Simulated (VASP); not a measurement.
# Cr2CuSe4: magnetic orders, part 2 of 3

Is Cr2CuSe4 a ferromagnet or an antiferromagnet at this level? The start is a cell from a database of measured crystal structures.

VASP 6.6.1, plane waves and PAW; the level of theory is named at each step.

Still holding for the runs below: The magnetic state follows from one typed start and may not be the lowest. The k-mesh is coarse for a metal.

So far: Set-up; Magnetic order, start order ferro.

### 2. Magnetic order, start order ferro (continued)

Level of this step: PBE, DFT+U (Cr d 3.5 eV, Cu d 6 eV), spin-polarised, from parallel moments; plane waves and PAW (Cr_pv, Cu, Se) (VASP).

Spin density in the ac plane at fractional y = 0.353, with atoms of Se within 0.2 Å of it.

Ten even steps from '0' (-0.052 e/Å³) to '9' (0.036 e/Å³), each cell a mean:
```
67863023025786410103
35663039503566412850
04554216611455410681
02455422322455530020
13455544444455543111
44555555555555555444
66655555555555555566
98765555555555555568
99864445555555544457
89863223555555542135
57763012355555542102
25653037435555543650
03554019723555542693
02565301312455542132
02466530002455554200
33566654333455555433
65566665566665555566
88655455678876544568
99853223579986432457
89863000258996410036
```
Columns run along a (7.3 Å), rows up along c (7.3 Å). Atoms in or near the plane, at fractional coordinates: Se at (0.90, 0.37), Se at (0.37, 0.37), Se at (0.88, 0.88), Se at (0.37, 0.90).

Valence density in the ac plane at fractional y = 0.353, with atoms of Se within 0.2 Å of it. It is the smooth field of the valence electrons, not physical close to the nuclei.

Ten even steps from '0' (-0.05 e/Å³) to '9' (0.82 e/Å³), each cell a mean:
```
32236976974223699897
52125970496212497159
73113695497311368318
84211369997311137879
74211135886311113699
53110112444211011346
32111111233211111123
22111111234421111112
11223333235542233322
22235776434543467764
42236999853333489997
73236963884222489449
95224870396311259506
96322587697311136977
95321258997311113699
64211124665311011356
33221222333211111123
22222332222211122112
11234565322122344322
21236999742123578753
```
Columns run along a (7.3 Å), rows up along c (7.3 Å). Atoms in or near the plane, at fractional coordinates: Se at (0.90, 0.37), Se at (0.37, 0.37), Se at (0.88, 0.88), Se at (0.37, 0.90).

The largest moment at the end is 3.20 μB, and the moments of the cell sum to 11.13 μB.

### 3. Magnetic order, start order antiferro

This step: PBE, DFT+U (Cr d 3.5 eV, Cu d 6 eV), spin-polarised, from moments of both signs; plane waves and PAW (Cr_pv, Cu, Se) (VASP 6.6.1).

INCAR

```
SYSTEM = Cr2CuSe4
PREC = Normal
ENCUT = 360
EDIFF = 1E-06
NELM = 150
ISMEAR = -1
SIGMA = 0.1
LREAL = .FALSE.
ALGO = Normal
GGA = PE
NBANDS = 81
ISPIN = 2
MAGMOM = 3 3 -3 -3 1 -1 0 0 0 0 0 0 0 0
LDAU = .TRUE.
LDAUTYPE = 2
LDAUL = 2 2 -1
LDAUU = 3.5 6 0
LDAUJ = 0 0 0
LDAUPRINT = 1
LASPH = .TRUE.
LMAXMIX = 4
LORBIT = 11
LWAVE = .FALSE.
LCHARG = .TRUE.
KPAR = 4
AMIX = 0.2
BMIX = 1E-04
AMIX_MAG = 0.8
BMIX_MAG = 1E-04
```

POSCAR

```
Cr2CuSe4
1.0
    0.0000000000      5.1685000000      5.1685000000
    5.1685000000      0.0000000000      5.1685000000
    5.1685000000      5.1685000000      0.0000000000
Cr Cu Se
4 2 8
Direct
    0.1250000000      0.1250000000      0.1250000000
    0.6250000000      0.1250000000      0.1250000000
    0.1250000000      0.1250000000      0.6250000000
    0.1250000000      0.6250000000      0.1250000000
    0.7500000000      0.7500000000      0.7500000000
    0.5000000000      0.5000000000      0.5000000000
    0.8823900000      0.8823900000      0.8823900000
    0.8971700000      0.3676100000      0.3676100000
    0.8823900000      0.8823900000      0.3528300000
    0.3676100000      0.8971700000      0.3676100000
    0.3528300000      0.8823900000      0.8823900000
    0.3676100000      0.3676100000      0.3676100000
    0.8823900000      0.3528300000      0.8823900000
    0.3676100000      0.3676100000      0.8971700000
```

KPOINTS

```
Automatic mesh
0
Gamma
4 4 4
0 0 0
```

Potentials, in the order of the species: Cr_pv, Cu and Se (PBE family, release 64).

On the command line:

```bash
mpirun -np 4 vasp_std
```

The program printed:

```text
[... set-up lines as in an earlier step ...]
 entering main loop
       N       E                     dE             d eps       ncg     rms          rms(c)
DAV:   1     0.113162963188E+04    0.11316E+04   -0.45900E+04  4636   0.119E+03
DAV:   2     0.951102282338E+02   -0.10365E+04   -0.98262E+03  4238   0.369E+02
DAV:   3    -0.575578870210E+02   -0.15267E+03   -0.13833E+03  4909   0.147E+02
DAV:   4    -0.694209211808E+02   -0.11863E+02   -0.11697E+02  5424   0.434E+01
DAV:   5    -0.699674872032E+02   -0.54657E+00   -0.54542E+00  5744   0.966E+00    0.297E+01
DAV:   6    -0.679226667829E+02    0.20448E+01   -0.35400E+01  5989   0.398E+01    0.212E+01
DAV:   7    -0.665998514932E+02    0.13228E+01   -0.85832E+00  6268   0.524E+01    0.110E+01
DAV:   8    -0.671640607279E+02   -0.56421E+00   -0.15889E+00  6272   0.140E+01    0.838E+00
DAV:   9    -0.672192127099E+02   -0.55152E-01   -0.57313E-01  6466   0.750E+00    0.481E+00
DAV:  10    -0.673317521105E+02   -0.11254E+00   -0.27676E-01  6136   0.104E+01    0.153E+00
DAV:  11    -0.673302136528E+02    0.15385E-02   -0.56063E-02  6581   0.377E+00    0.462E-01
DAV:  12    -0.673315816735E+02   -0.13680E-02   -0.10291E-02  6320   0.189E+00    0.242E-01
DAV:  13    -0.673322156688E+02   -0.63400E-03   -0.46497E-03  4943   0.286E-01    0.144E-01
DAV:  14    -0.673325029796E+02   -0.28731E-03   -0.55513E-04  6343   0.159E-01    0.924E-02
DAV:  15    -0.673327137587E+02   -0.21078E-03   -0.14099E-04  6476   0.132E-01    0.475E-02
DAV:  16    -0.673327950532E+02   -0.81295E-04   -0.94878E-05  6811   0.183E-01    0.251E-02
DAV:  17    -0.673327903520E+02    0.47011E-05   -0.60091E-05  6351   0.109E-01    0.144E-02
DAV:  18    -0.673327895360E+02    0.81607E-06   -0.48431E-06  4896   0.144E-02
   1 F= -.67332790E+02 E0= -.67248445E+02  d E =-.168688E+00  mag=     0.0000
```

The job ended after 2.2 min (4 MPI ranks of AMD EPYC 7R43, shared host; peak memory 1.5 GiB).

OUTCAR, selected parts (step 3):

```text
 Found     13 irreducible k-points:

   k-points           NKPTS =     13   k-points in BZ     NKDIM =     13   number of bands    NBANDS=     81

   NELECT =     118.0000    total number of electrons

atom =   1  type =  1  l = 2

 onsite density matrix

spin component  1

  0.9066 -0.0014  0.0009 -0.0011 -0.0004
 -0.0014  0.9051  0.0038 -0.0014 -0.0067
  0.0009  0.0038  0.4239 -0.0001 -0.0104
 -0.0011 -0.0014 -0.0001  0.9066 -0.0010
 -0.0004 -0.0067 -0.0104 -0.0010  0.4359

spin component  2

  0.0284  0.0004  0.0017  0.0006 -0.0002
  0.0004  0.0331  0.0003  0.0004 -0.0004
  0.0017  0.0003  0.2162 -0.0007  0.0050
  0.0006  0.0004 -0.0007  0.0284 -0.0016
 -0.0002 -0.0004  0.0050 -0.0016  0.2104

 occupancies and eigenvectors

  o =  0.0278  v =  0.0000  0.0000  0.0000  0.0000  0.0000 -0.7071  0.0000  0.0089  0.7071  0.0052      0.0000  0.0000  0.0000  0.0000  0.0000  0.0000  0.0000  0.0000  0.0000  0.0000
  o =  0.0290  v =  0.0000  0.0000  0.0000  0.0000  0.0000 -0.7004  0.1370  0.0038 -0.7004 -0.0065      0.0000  0.0000  0.0000  0.0000  0.0000  0.0000  0.0000  0.0000  0.0000  0.0000
  o =  0.0332  v =  0.0000  0.0000  0.0000  0.0000  0.0000  0.0969  0.9906 -0.0020  0.0969  0.0035      0.0000  0.0000  0.0000  0.0000  0.0000  0.0000  0.0000  0.0000  0.0000  0.0000
  o =  0.2075  v =  0.0000  0.0000  0.0000  0.0000  0.0000  0.0057  0.0030  0.5000  0.0057 -0.8660      0.0000  0.0000  0.0000  0.0000  0.0000  0.0000  0.0000  0.0000  0.0000  0.0000
  o =  0.2191  v =  0.0000  0.0000  0.0000  0.0000  0.0000 -0.0073 -0.0000 -0.8660  0.0073 -0.5000      0.0000  0.0000  0.0000  0.0000  0.0000  0.0000  0.0000  0.0000  0.0000  0.0000
  o =  0.4179  v =  0.0012 -0.0000 -0.8660 -0.0012 -0.5000  0.0000  0.0000  0.0000  0.0000  0.0000      0.0000  0.0000  0.0000  0.0000  0.0000  0.0000  0.0000  0.0000  0.0000  0.0000
  o =  0.4418  v = -0.0017 -0.0166  0.4999 -0.0017 -0.8659  0.0000  0.0000  0.0000  0.0000  0.0000      0.0000  0.0000  0.0000  0.0000  0.0000  0.0000  0.0000  0.0000  0.0000  0.0000
  o =  0.9034  v = -0.4787 -0.7358 -0.0069 -0.4787  0.0120  0.0000  0.0000  0.0000  0.0000  0.0000      0.0000  0.0000  0.0000  0.0000  0.0000  0.0000  0.0000  0.0000  0.0000  0.0000
  o =  0.9073  v = -0.5204  0.6770  0.0047 -0.5204 -0.0082  0.0000  0.0000  0.0000  0.0000  0.0000      0.0000  0.0000  0.0000  0.0000  0.0000  0.0000  0.0000  0.0000  0.0000  0.0000
  o =  0.9077  v =  0.7071 -0.0000  0.0015 -0.7071  0.0009  0.0000  0.0000  0.0000  0.0000  0.0000      0.0000  0.0000  0.0000  0.0000  0.0000  0.0000  0.0000  0.0000  0.0000  0.0000

atom =   2  type =  1  l = 2

 onsite density matrix

spin component  1

  0.9066  0.0014 -0.0009 -0.0011  0.0004
  0.0014  0.9051  0.0038  0.0014 -0.0067
 -0.0009  0.0038  0.4239  0.0001 -0.0104
 -0.0011  0.0014  0.0001  0.9066  0.0010
  0.0004 -0.0067 -0.0104  0.0010  0.4359

spin component  2

  0.0284 -0.0004 -0.0017  0.0006  0.0002
 -0.0004  0.0331  0.0003 -0.0004 -0.0004
 -0.0017  0.0003  0.2162  0.0007  0.0050
  0.0006 -0.0004  0.0007  0.0284  0.0016
  0.0002 -0.0004  0.0050  0.0016  0.2104

 occupancies and eigenvectors

  o =  0.0278  v =  0.0000  0.0000  0.0000  0.0000  0.0000 -0.7071  0.0000 -0.0089  0.7071 -0.0052      0.0000  0.0000  0.0000  0.0000  0.0000  0.0000  0.0000  0.0000  0.0000  0.0000
  o =  0.0290  v =  0.0000  0.0000  0.0000  0.0000  0.0000 -0.7004 -0.1370 -0.0038 -0.7004  0.0065      0.0000  0.0000  0.0000  0.0000  0.0000  0.0000  0.0000  0.0000  0.0000  0.0000
  o =  0.0332  v =  0.0000  0.0000  0.0000  0.0000  0.0000 -0.0969  0.9906 -0.0020 -0.0969  0.0035      0.0000  0.0000  0.0000  0.0000  0.0000  0.0000  0.0000  0.0000  0.0000  0.0000
  o =  0.2075  v =  0.0000  0.0000  0.0000  0.0000  0.0000 -0.0057  0.0030  0.5000 -0.0057 -0.8660      0.0000  0.0000  0.0000  0.0000  0.0000  0.0000  0.0000  0.0000  0.0000  0.0000
  o =  0.2191  v =  0.0000  0.0000  0.0000  0.0000  0.0000  0.0073 -0.0000 -0.8660 -0.0073 -0.5000      0.0000  0.0000  0.0000  0.0000  0.0000  0.0000  0.0000  0.0000  0.0000  0.0000
  o =  0.4179  v =  0.0012  0.0000  0.8660 -0.0012  0.5000  0.0000  0.0000  0.0000  0.0000  0.0000      0.0000  0.0000  0.0000  0.0000  0.0000  0.0000  0.0000  0.0000  0.0000  0.0000
  o =  0.4418  v = -0.0017  0.0166 -0.4999 -0.0017  0.8659  0.0000  0.0000  0.0000  0.0000  0.0000      0.0000  0.0000  0.0000  0.0000  0.0000  0.0000  0.0000  0.0000  0.0000  0.0000
  o =  0.9034  v = -0.4787  0.7358  0.0069 -0.4787 -0.0120  0.0000  0.0000  0.0000  0.0000  0.0000      0.0000  0.0000  0.0000  0.0000  0.0000  0.0000  0.0000  0.0000  0.0000  0.0000
  o =  0.9073  v =  0.5204  0.6770  0.0047  0.5204 -0.0082  0.0000  0.0000  0.0000  0.0000  0.0000      0.0000  0.0000  0.0000  0.0000  0.0000  0.0000  0.0000  0.0000  0.0000  0.0000
  o =  0.9077  v =  0.7071 -0.0000 -0.0015 -0.7071 -0.0009  0.0000  0.0000  0.0000  0.0000  0.0000      0.0000  0.0000  0.0000  0.0000  0.0000  0.0000  0.0000  0.0000  0.0000  0.0000

atom =   3  type =  1  l = 2

 onsite density matrix

spin component  1

  0.0284 -0.0004  0.0017 -0.0006 -0.0002
 -0.0004  0.0331 -0.0003  0.0004  0.0004
  0.0017 -0.0003  0.2162  0.0007  0.0050
 -0.0006  0.0004  0.0007  0.0284  0.0016
 -0.0002  0.0004  0.0050  0.0016  0.2104

spin component  2

  0.9066  0.0014  0.0009  0.0011 -0.0004
  0.0014  0.9051 -0.0038 -0.0014  0.0067
  0.0009 -0.0038  0.4239  0.0001 -0.0104
[...]
o =  0.9422  v = -0.7071  0.0000  0.0000  0.7071  0.0000  0.0000  0.0000  0.0000  0.0000  0.0000      0.0000  0.0000  0.0000  0.0000  0.0000  0.0000  0.0000  0.0000  0.0000  0.0000
  o =  0.9485  v =  0.0000  0.0000  0.0000  0.0000  0.0000  0.0000 -0.0000 -0.8660  0.0000 -0.5000      0.0000  0.0000  0.0000  0.0000  0.0000  0.0000  0.0000  0.0000  0.0000  0.0000
  o =  0.9485  v =  0.0000 -0.0000  0.8660 -0.0000  0.5000  0.0000  0.0000  0.0000  0.0000  0.0000      0.0000  0.0000  0.0000  0.0000  0.0000  0.0000  0.0000  0.0000  0.0000  0.0000
  o =  0.9493  v =  0.0000  0.0000  0.0000  0.0000  0.0000  0.0000  0.3087  0.4756 -0.0000 -0.8237      0.0000  0.0000  0.0000  0.0000  0.0000  0.0000  0.0000  0.0000  0.0000  0.0000
  o =  0.9493  v =  0.0000 -0.3087  0.4756 -0.0000 -0.8237  0.0000  0.0000  0.0000  0.0000  0.0000      0.0000  0.0000  0.0000  0.0000  0.0000  0.0000  0.0000  0.0000  0.0000  0.0000

 E-fermi :   4.3888

 spin component 1
 k-point     1 :       0.0000    0.0000    0.0000
  band No.  band energies     occupation
    ...
     53       3.0193      1.00000
     54       3.2860      0.99998
     55       3.4201      0.99994
     56       3.5039      0.99986
     57       3.7798      0.99774
     58       5.0698      0.00110
     59       5.0716      0.00108
     60       5.0745      0.00105
     61       6.5047      0.00000
     62       6.6448      0.00000
    ...

 k-point     2 :       0.2500    0.0000    0.0000
  band No.  band energies     occupation
    ...
     54       3.3653      0.99996
     55       3.3854      0.99996
     56       3.4945      0.99987
     57       3.6215      0.99953
     58       4.0308      0.97286
     59       4.8796      0.00733
     60       4.9127      0.00527
     61       6.3357      0.00000
     62       6.5522      0.00000
     63       6.6545      0.00000
    ...

 k-point     3 :       0.5000    0.0000    0.0000
  band No.  band energies     occupation
    ...
     54       3.2857      0.99998
     55       3.2939      0.99998
     56       3.4022      0.99995
     57       3.8581      0.99507
     58       4.0925      0.95085
     59       4.4585      0.33241
     60       4.4589      0.33140
     61       6.2282      0.00000
     62       6.4016      0.00000
     63       6.5050      0.00000
    ...

 k-point     4 :       0.2500    0.2500    0.0000
  band No.  band energies     occupation
    ...
     54       3.3186      0.99998
     55       3.3299      0.99997
     56       3.4781      0.99989
     57       3.5985      0.99963
     58       4.0050      0.97892
     59       4.6964      0.04411
     60       4.6997      0.04271
     61       6.1112      0.00000
     62       6.1310      0.00000
     63       6.8651      0.00000
    ...

  Total        8.9470350      8.7028093      8.7028093      0.0000000      0.0000000      0.0000000
  in kB       51.9118090     50.4947808     50.4947808      0.0000000      0.0000000      0.0000000
  external PRESSURE =      50.9671236 kB  Pullay stress =       0.0000000 kB

 POSITION                                       TOTAL-FORCE (eV/Angst)
 -----------------------------------------------------------------------------------
      1.29212      1.29212      1.29212        -0.000005      0.000006      0.000006
      1.29212      3.87638      3.87638        -0.000005     -0.000006     -0.000006
      3.87638      3.87638      1.29212        -0.000005      0.000006     -0.000006
      3.87638      1.29212      3.87638        -0.000005     -0.000006      0.000006
      7.75275      7.75275      7.75275         0.000010      0.000000      0.000000
      5.16850      5.16850      5.16850         0.000010     -0.000000      0.000000
      9.12127      9.12127      9.12127        -0.257733     -0.218682     -0.218682
      3.79998      6.53702      6.53702         0.257733     -0.218686     -0.218686
      6.38423      6.38423      9.12127         0.257733      0.218686     -0.218686
      6.53702      3.79998      6.53702        -0.257733      0.218682     -0.218682
      9.12127      6.38423      6.38423        -0.257733      0.218682      0.218682
      3.79998      3.79998      3.79998         0.257733      0.218686      0.218686
      6.38423      9.12127      6.38423         0.257733     -0.218686      0.218686
      6.53702      6.53702      3.79998        -0.257733     -0.218682      0.218682
 -----------------------------------------------------------------------------------
    total drift:                               -0.000012      0.000000      0.000000

  FREE ENERGIE OF THE ION-ELECTRON SYSTEM (eV)
  ---------------------------------------------------
  free  energy   TOTEN  =       -67.3327895360 eV

  energy  without entropy=      -67.1641010627  energy(sigma->0) =      -67.24844530

 total charge
# of ion       s       p       d       tot
------------------------------------------
    1        0.289   6.270   4.069  10.629
    2        0.289   6.270   4.069  10.629
    3        0.289   6.270   4.069  10.629
    4        0.289   6.270   4.069  10.629
    5        0.374   0.343   9.416  10.132
    6        0.374   0.343   9.416  10.132
    7        1.452   2.402   0.042   3.895
    8        1.452   2.402   0.042   3.895
    9        1.452   2.402   0.042   3.895
   10        1.452   2.402   0.042   3.895
   11        1.452   2.402   0.042   3.895
   12        1.452   2.402   0.042   3.895
   13        1.452   2.402   0.042   3.895
   14        1.452   2.402   0.042   3.895
--------------------------------------------------
tot         13.518  44.981  35.444  93.943

 magnetization (x)
# of ion       s       p       d       tot
------------------------------------------
    1        0.028   0.031   3.053   3.112
    2        0.028   0.031   3.053   3.112
    3       -0.028  -0.031  -3.053  -3.112
    4       -0.028  -0.031  -3.053  -3.112
    5        0.000   0.000  -0.000  -0.000
    6       -0.000  -0.000   0.000   0.000
    7        0.002   0.038  -0.002   0.038
    8        0.002   0.038  -0.002   0.038
    9       -0.002  -0.038   0.002  -0.038
   10       -0.002  -0.038   0.002  -0.038
   11        0.002   0.038  -0.002   0.038
   12        0.002   0.038  -0.002   0.038
   13       -0.002  -0.038   0.002  -0.038
   14       -0.002  -0.038   0.002  -0.038
--------------------------------------------------
tot          0.000   0.000   0.000   0.000

[... 7 parts as in an earlier step ...]

[... 9 further parts left out ...]
```

Numbers from this step:

```
electronic cycles       : 18
free energy (TOTEN)     : -67.3328 eV
energy at zero smearing : -67.2484 eV
Fermi energy            : 4.389 eV
```

Spin moment in the PAW sphere by atom:

| atom | spin moment in the PAW sphere (μB) |
| --- | --- |
| Cr1 | 3.11 |
| Cr2 | 3.11 |
| Cr3 | -3.11 |
| Cr4 | -3.11 |
| Cu5 | 0.00 |
| Cu6 | 0.00 |
| Se7 | 0.04 |
| Se8 | 0.04 |
| Se9 | -0.04 |
| Se10 | -0.04 |
| Se11 | 0.04 |
| Se12 | 0.04 |
| Se13 | -0.04 |
| Se14 | -0.04 |

Force by atom:

| atom | x (eV/Å) | y (eV/Å) | z (eV/Å) | size |
| --- | --- | --- | --- | --- |
| Cr1 | 0.000 | 0.000 | 0.000 | 0.000 |
| Cr2 | 0.000 | 0.000 | 0.000 | 0.000 |
| Cr3 | 0.000 | 0.000 | 0.000 | 0.000 |
| Cr4 | 0.000 | 0.000 | 0.000 | 0.000 |
| Cu5 | 0.000 | 0.000 | 0.000 | 0.000 |
| Cu6 | 0.000 | 0.000 | 0.000 | 0.000 |
| Se7 | -0.258 | -0.219 | -0.219 | 0.403 |
| Se8 | 0.258 | -0.219 | -0.219 | 0.403 |
| Se9 | 0.258 | 0.219 | -0.219 | 0.403 |
| Se10 | -0.258 | 0.219 | -0.219 | 0.403 |
| Se11 | -0.258 | 0.219 | 0.219 | 0.403 |
| Se12 | 0.258 | 0.219 | 0.219 | 0.403 |
| Se13 | 0.258 | -0.219 | 0.219 | 0.403 |
| Se14 | -0.258 | -0.219 | 0.219 | 0.403 |

Spin density in the ac plane at fractional y = 0.353, with atoms of Se within 0.2 Å of it.

Values in units of 1e-2 e/Å³, 11 rows by 16 columns, each cell a mean:
```
-0.6  1.1  0.8 -1.2 -2.7 -0.6 -0.9 -2.6 -0.7  1.1  0.8 -1.2 -2.7 -0.8 -1.1 -2.6
-2.4 -0.9 -0.1 -0.8 -2.5 -1.7  0.9 -1.3 -2.4 -0.8 -0.1 -0.8 -2.6 -1.6  1.1 -1.0
 0.7 -0.4 -0.3 -0.2 -0.5 -0.4  1.1  1.8  0.3 -0.4 -0.3 -0.2 -0.5 -0.2  1.8  2.7
-0.4 -0.5 -0.3 -0.1 -0.1  0.0  0.2  0.5  0.5  0.2  0.0 -0.1 -0.1 -0.2 -0.3 -0.3
-3.1 -2.7 -1.2 -0.2  0.0  0.0  0.0  0.0  0.0  0.0  0.0  0.0 -0.1 -0.1 -0.5 -1.7
-1.1 -2.3 -1.2  0.8  1.3  0.5  0.5  0.4  0.1  0.0  0.1  0.4  0.5  0.5  1.1  0.9
 2.9  0.6  0.1  1.8  3.6  1.2  0.0  1.0  0.7  0.2  0.2  0.4  1.1  0.7  0.1  2.6
 1.2  1.0  0.0  0.1  1.4  0.9 -2.0 -1.9 -0.5  0.1  0.1  0.1  0.2 -0.4 -2.1 -1.7
-0.7 -0.1 -0.5 -1.1 -0.8 -0.2 -0.7 -1.4 -0.8 -0.1  0.0  0.0  0.0 -0.1 -0.7 -1.3
 2.1  1.6  0.5 -0.3 -0.5 -0.2  0.6  1.5  2.1  1.6  0.7  0.2  0.0  0.2  0.7  1.5
 2.9  3.2  1.6  0.2  0.1  0.4  0.1  1.0  2.8  3.2  1.5  0.0 -0.3 -0.1 -0.1  0.9
```
Columns run along a (7.3 Å), rows up along c (7.3 Å). Atoms in or near the plane, at fractional coordinates: Se at (0.90, 0.37), Se at (0.37, 0.37), Se at (0.88, 0.88), Se at (0.37, 0.90).

Valence density in the ac plane at fractional y = 0.353, with atoms of Se within 0.2 Å of it. It is the smooth field of the valence electrons, not physical close to the nuclei.

Values in e/Å³, 11 rows by 16 columns, each cell a mean:
```
0.32 0.14 0.16 0.44 0.79 0.41 0.45 0.71 0.35 0.14 0.16 0.40 0.79 0.58 0.55 0.69
0.60 0.21 0.10 0.18 0.50 0.65 0.44 0.75 0.57 0.20 0.09 0.18 0.52 0.61 0.23 0.66
0.55 0.23 0.08 0.05 0.12 0.31 0.57 0.65 0.46 0.19 0.07 0.05 0.13 0.38 0.64 0.74
0.24 0.16 0.09 0.06 0.06 0.08 0.16 0.27 0.28 0.17 0.08 0.05 0.06 0.09 0.17 0.25
0.13 0.12 0.14 0.19 0.23 0.21 0.18 0.26 0.40 0.34 0.19 0.17 0.21 0.23 0.19 0.15
0.23 0.14 0.20 0.45 0.71 0.71 0.61 0.39 0.32 0.34 0.28 0.34 0.61 0.73 0.68 0.49
0.59 0.24 0.17 0.40 0.76 0.38 0.33 0.73 0.41 0.18 0.14 0.25 0.62 0.68 0.20 0.61
0.74 0.37 0.16 0.18 0.43 0.65 0.55 0.77 0.58 0.20 0.07 0.08 0.24 0.60 0.62 0.63
0.49 0.29 0.15 0.11 0.14 0.26 0.46 0.55 0.41 0.19 0.07 0.04 0.06 0.15 0.36 0.53
0.18 0.16 0.16 0.19 0.21 0.20 0.18 0.18 0.17 0.13 0.10 0.11 0.12 0.12 0.12 0.15
0.14 0.13 0.20 0.42 0.63 0.65 0.51 0.28 0.15 0.12 0.17 0.32 0.50 0.53 0.41 0.23
```
Columns run along a (7.3 Å), rows up along c (7.3 Å). Atoms in or near the plane, at fractional coordinates: Se at (0.90, 0.37), Se at (0.37, 0.37), Se at (0.88, 0.88), Se at (0.37, 0.90).

The largest moment at the end is 3.11 μB, and the moments of the cell sum to 0.00 μB.

(Continued in part 3 of 3.)

[Lines on the potential files, build, host, timing and source positions are cut from VASP's logs without a mark.]

[Logs are printed without paths, hosts, clocks, repeated set-up lines and the standing remarks that a program may print on its own settings, such as how far it seeks lower states.]

[Hosts, paths, dates, database ids (printed as entryN), source tags and the programs' standing remarks are cut or masked in the printed files.]

[Runs that stopped without an error message from VASP are left out.]

[In band tables of VASP the shares of atoms and orbitals are scaled to a sum of 1 inside the atoms' spheres.]
